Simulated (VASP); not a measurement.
# Fe2B (I4/mcm) in VASP: further runs, part 2 of 2

VASP 6.6.1. The steps go on from the part before.

**4. Single point, PBEsol, collinear spin, ferromagnetic start**

This run uses another cell than the first one, of 9.19 Å³/atom.

Input file INCAR:

```
SYSTEM = Fe2B
PREC = Accurate ; ENCUT = 520
EDIFF = 1E-6 ; ISMEAR = 0
SIGMA = 0.1 ; LREAL = .False.
LASPH = .True. ; NELM = 150
ALGO = Normal ; ISIF = 2
LWAVE = .False. ; LCHARG = .False.
ISPIN = 2 ; MAGMOM = 1.81 1.81 1.81 1.81 0 0
LORBIT = 11 ; LMAXMIX = 4
GGA = PS ; NBANDS = 32
```

Input file KPOINTS:

```
regular mesh
0
Gamma
  12 12 12
  0 0 0
```

Input file POSCAR:

```
Fe2B
1.0
   -2.5495000000      2.5495000000      2.1200000000
    2.5495000000     -2.5495000000      2.1200000000
    2.5495000000      2.5495000000     -2.1200000000
Fe B
4 2
Direct
    0.1669319582      0.6669319582      0.8338639164
    0.3330680418      0.1669319582      0.5000000000
    0.8330680418      0.3330680418      0.1661360836
    0.6669319582      0.8330680418      0.5000000000
    0.7500000000      0.7500000000      0.0000000000
    0.2500000000      0.2500000000      0.0000000000
```

Potentials or basis: VASP PAW PBE potentials, release 64 (Fe, B).

Run with:

```console
cat potpaw_PBE.64/Fe/POTCAR potpaw_PBE.64/B/POTCAR > POTCAR
mpirun -np 1 vasp_std > vasp.out
```

OUTCAR:

```text
SYSTEM = Fe2B
   PREC = Accurate
   ENCUT = 520
   EDIFF = 1E-6
   ISMEAR = 0
   LREAL = .False.
   LASPH = .True.
   NELM = 150
   ISIF = 2
   ISPIN = 2
   LORBIT = 11
   GGA = PS

 ion  position               nearest neighbor table
   1  0.167  0.667  0.834-   5 2.18   6 2.18   5 2.18   6 2.18   3 2.41   3 2.44   3 2.44   2 2.69
                             4 2.69   2 2.69   4 2.69   4 2.72   2 2.72   2 2.72   4 2.72
   2  0.333  0.167  0.500-   5 2.18   6 2.18   6 2.18   5 2.18   4 2.41   4 2.44   4 2.44   1 2.69
                             3 2.69   1 2.69   3 2.69   3 2.72   1 2.72   1 2.72   3 2.72
   3  0.833  0.333  0.166-   5 2.18   6 2.18   5 2.18   6 2.18   1 2.41   1 2.44   1 2.44   4 2.69
                             2 2.69   2 2.69   4 2.69   2 2.72   4 2.72   2 2.72   4 2.72
   4  0.667  0.833  0.500-   6 2.18   5 2.18   5 2.18   6 2.18   2 2.41   2 2.44   2 2.44   3 2.69
                             1 2.69   3 2.69   1 2.69   1 2.72   3 2.72   1 2.72   3 2.72
   5  0.750  0.750  0.000-   6 2.12   6 2.12   1 2.18   3 2.18   4 2.18   2 2.18   4 2.18   2 2.18
                             1 2.18   3 2.18
   6  0.250  0.250  0.000-   5 2.12   5 2.12   1 2.18   3 2.18   2 2.18   2 2.18   4 2.18   4 2.18
                             3 2.18   1 2.18

  LATTYP: Found a body centered tetragonal cell.
 ALAT       =     5.0990000000
 C/A-ratio  =     0.8315355952

  Lattice vectors:

 A1 = (  -2.5495000000,   2.5495000000,   2.1200000000)
 A2 = (   2.5495000000,  -2.5495000000,   2.1200000000)
 A3 = (   2.5495000000,   2.5495000000,  -2.1200000000)

Analysis of symmetry for initial positions (statically):
=====================================================================
 Subroutine PRICEL returns:
 Original cell was already a primitive cell.

 Routine SETGRP: Setting up the symmetry group for a
 body centered tetragonal supercell.

 Subroutine GETGRP returns: Found 16 space group operations
 (whereof  8 operations were pure point group operations)
 out of a pool of 16 trial point group operations.

The static configuration has the point symmetry C_4h.
 The point group associated with its full space group is D_4h.

Analysis of symmetry for dynamics (positions and initial velocities):
=====================================================================
 Subroutine PRICEL returns:
 Original cell was already a primitive cell.

 Routine SETGRP: Setting up the symmetry group for a
 body centered tetragonal supercell.

 Subroutine GETGRP returns: Found 16 space group operations
 (whereof  8 operations were pure point group operations)
 out of a pool of 16 trial point group operations.

The dynamic configuration has the point symmetry C_4h.
 The point group associated with its full space group is D_4h.

Analysis of structural, dynamic, and magnetic symmetry:
=====================================================================
 Subroutine PRICEL returns:
 Original cell was already a primitive cell.

 Routine SETGRP: Setting up the symmetry group for a
 body centered tetragonal supercell.

 Subroutine GETGRP returns: Found 16 space group operations
 (whereof  8 operations were pure point group operations)
 out of a pool of 16 trial point group operations.

The overall configuration has the point symmetry C_4h.
 The point group associated with its full space group is D_4h.

 Subroutine INISYM returns: Found 16 space group operations
 (whereof  8 operations are pure point group operations),
 and found     1 'primitive' translations

----------------------------------------------------------------------------------------

                                     Primitive cell
[... 112 lines left out ...]
   EMIN   =  10.00;   EMAX   =-10.00  energy-range for DOS
   EFERMI =   0.00;   METHOD = LEGACY
   ISMEAR =     0;   SIGMA  =   0.10  broadening in eV -4-tet -1-fermi 0-gaus
   EFERMI_NEDOS =   21; number of points for ismear=-14 and -15
   IALGO  =     38    algorithm
   IMIX   =      4    mixing-type and parameters
     AMIX     =   0.40;   BMIX     =  1.00
     AMIX_MAG =   1.60;   BMIX_MAG =  1.00
  volume/ion in A,a.u.               =       9.19        61.99
  Fermi-wavevector in a.u.,A,eV,Ry     =   1.446219  2.732958 28.457258  2.091549
  Thomas-Fermi vector in A             =   2.564312
   LORBIT       =     11    0 simple, 1 ext, 2 COOP (PROOUT), +10 PAW based schemes
   GGA     = PS    functional components
   LHFCALC =     F    Hartree Fock is set to
   AEXX    =    0.0000 exact exchange contribution
   IVDW    =     0    specifies the selected vdW correction
   LEPSILON=     F    determine dielectric tensor
   LRPA    =     F    only Hartree local field effects (RPA)
 spin polarized calculation
 Gauss-broadening in eV      SIGMA  =   0.10
  energy-cutoff  :      520.00
  volume of cell :       55.12
 maximum number of plane-waves:      1504
   NGX = 15   NGY = 15   NGZ = 15

 number of electron      38.0000005 magnetization       7.4263485

 Free energy of the ion-electron system (eV)
  ---------------------------------------------------
  ext. energy  EPLUGINS =         0.00000000
  ---------------------------------------------------
  free energy    TOTEN  =       -51.86260871 eV

  energy without entropy =      -51.83970007  energy(sigma->0) =      -51.85115439

 E-fermi :   6.8771     XC(G=0): -13.4433

 val. band max:        6.8767782560   @ k =   0.3333   0.2500   0.0000
 cond. band min:       6.8788489940   @ k =  -0.2500  -0.3333   0.2500
 fundamental gap:      0.0020707380
 Fermi energy:         6.8770888814

 spin component 1

 k-point     1 :       0.0000    0.0000    0.0000
  band No.  band energies     occupation
      1      -5.2136      1.00000
      2       0.2961      1.00000
      3       1.9459      1.00000
      4       1.9479      1.00000
      5       2.3142      1.00000
      6       2.3142      1.00000
[... 805 lines left out ...]
     30      15.2779      0.00000
     31      16.3140      0.00000

 [... further k-points ...]

 spin component 2

 k-point     1 :       0.0000    0.0000    0.0000
  band No.  band energies     occupation
      1      -5.1765      1.00000
      2       1.0289      1.00000
      3       2.1378      1.00000
      4       2.7672      1.00000
      5       2.9369      1.00000
      6       2.9369      1.00000
[... 805 lines left out ...]
     30      15.8183      0.00000
     31      16.4747      0.00000

 [... further k-points ...]

 [bands above 31 left out]

------------------------ aborting loop because EDIFF is reached ----------------------------------------

  FORCE on cell =-STRESS in cart. coord.  units (eV):
  Direction    XX          YY          ZZ          XY          YZ          ZX
  --------------------------------------------------------------------------------------
  -------------------------------------------------------------------------------------
  Total       -5.0429901     -5.0429901     -4.2035934      0.0000000      0.0000000      0.0000000
  in kB     -146.5861090   -146.5861090   -122.1871129      0.0000000      0.0000000      0.0000000
  external PRESSURE =    -138.4531103 kB  Pullay stress =       0.0000000 kB

 VOLUME and BASIS-vectors are now :
 -----------------------------------------------------------------------------
  energy-cutoff  :      520.00
  volume of cell :       55.12
      direct lattice vectors                 reciprocal lattice vectors
    -2.549500000  2.549500000  2.120000000     0.000000000  0.196116886  0.235849057
     2.549500000 -2.549500000  2.120000000     0.196116886  0.000000000  0.235849057
     2.549500000  2.549500000 -2.120000000     0.196116886  0.196116886  0.000000000

 POSITION                                       TOTAL-FORCE (eV/Angst)
 -----------------------------------------------------------------------------------
      3.40069      0.85119      0.00000        -0.023721     -0.023721      0.000000
      0.85119      1.69831      0.00000        -0.023721      0.023721     -0.000000
     -0.85119      1.69831      2.12000         0.023721      0.023721     -0.000000
      1.69831      0.85119      2.12000         0.023721     -0.023721     -0.000000
      0.00000      0.00000      3.18000        -0.000000     -0.000000     -0.000000
      0.00000      0.00000      1.06000        -0.000000      0.000000     -0.000000
 -----------------------------------------------------------------------------------
    total drift:                               -0.000000     -0.000000      0.000000

  FREE ENERGIE OF THE ION-ELECTRON SYSTEM (eV)
  ---------------------------------------------------
  free  energy   TOTEN  =       -51.8626087138 eV

  energy  without entropy=      -51.8397000702  energy(sigma->0) =      -51.85115439

 total charge

# of ion       s       p       d       tot
------------------------------------------
    1        0.465   0.646   6.334   7.445
    2        0.465   0.646   6.334   7.445
    3        0.465   0.646   6.334   7.445
    4        0.465   0.646   6.334   7.445
    5        0.675   1.119   0.000   1.794
    6        0.675   1.119   0.000   1.794
--------------------------------------------------
tot          3.211   4.820  25.335  33.366

 magnetization (x)

# of ion       s       p       d       tot
------------------------------------------
    1       -0.003  -0.026   1.944   1.915
    2       -0.003  -0.026   1.944   1.915
    3       -0.003  -0.026   1.944   1.915
    4       -0.003  -0.026   1.944   1.915
    5       -0.024  -0.093   0.000  -0.117
    6       -0.024  -0.093   0.000  -0.117
--------------------------------------------------
tot         -0.062  -0.290   7.776   7.424
```

Run time: 10 min. Hardware: 1 thread of Oxide Virtual Turin-like, shared host; peak memory 0.46 GiB.

Results:

* Free energy: -51.8626 eV
* Pressure: -13.8 GPa
* Largest force: 0.034 eV/Å
* Net moment: 7.43 μB per cell
* Site moments: Fe +1.92; B -0.12 μB
* Valence electrons inside the program's atomic spheres: Fe 7.45; B 1.79

Forces in eV/Å, atoms in the order of the input:
```
Fe  -0.024 -0.024  0.000
Fe  -0.024  0.024  0.000
Fe   0.024  0.024  0.000
Fe   0.024 -0.024  0.000
B    0.000  0.000  0.000
B    0.000  0.000  0.000
```

Levels at points of the mesh, in eV from the Fermi level:
Spin up:
```tsv
k point	band 20	band 21	band 22	band 23	band 24	band 25	band 26	band 27
(0.00, 0.00, 0.00)	-1.01	-0.57	0.41	1.48	1.48	2.98	2.98	4.18
(0.50, 0.00, 0.00)	-0.90	-0.68	-0.68	-0.35	-0.35	2.03	2.03	6.10
(0.50, 0.50, 0.00)	-0.70	-0.54	-0.40	0.67	1.25	1.69	2.40	5.04
(0.50, 0.50, 0.50)	-0.72	-0.72	-0.37	-0.33	-0.15	-0.15	1.57	6.40
```
Spin down:
```csv
k point,band 11,band 12,band 13,band 14,band 15,band 16,band 17,band 18,band 19,band 20
"(0.00, 0.00, 0.00)",-2.46,-2.04,-0.68,-0.44,-0.17,0.17,0.17,0.48,0.86,0.86
"(0.50, 0.00, 0.00)",-1.80,-1.80,-1.36,-1.36,0.09,0.09,0.83,0.83,1.00,1.00
"(0.50, 0.50, 0.00)",-1.96,-1.69,-0.52,-0.48,-0.41,0.03,0.13,0.35,1.01,1.34
"(0.50, 0.50, 0.50)",-1.21,-1.21,-1.18,-1.16,-0.48,-0.10,0.19,0.19,0.78,1.31
```

Caveat: the cell stands under tension; the PAW data sets were made with another functional, which shifts forces and pressure a little.

**5. Overview**

| cell | gap on the mesh (eV) | pressure (GPa) | moment (μB) | largest force (eV/Å) |
| --- | --- | --- | --- | --- |
| a = 4.091 Å, angles 105.0, 105.0, 118.9°, 6 atoms | none | 0.5 | 6.51 | 0.04 |
| a = 4.130 Å, angles 105.0, 105.0, 118.8°, 6 atoms | none | -6.3 | 6.96 | 0.03 |
| a = 4.183 Å, angles 104.9, 104.9, 119.1°, 6 atoms | none | -13.8 | 7.43 | 0.03 |

Alike in all rows: task single point; level PBEsol; potentials or basis VASP PAW PBE potentials, release 64 (Fe, B); spin collinear, ferromagnetic start; k mesh 12 × 12 × 12; cutoff (eV) 520; smearing gaussian 0.1 eV.

Caveats: the PAW data sets were made with another functional, which shifts forces and pressure a little; the cell stands under tension (at least some runs).

Absolute energies hang on the potentials; compare differences alone.
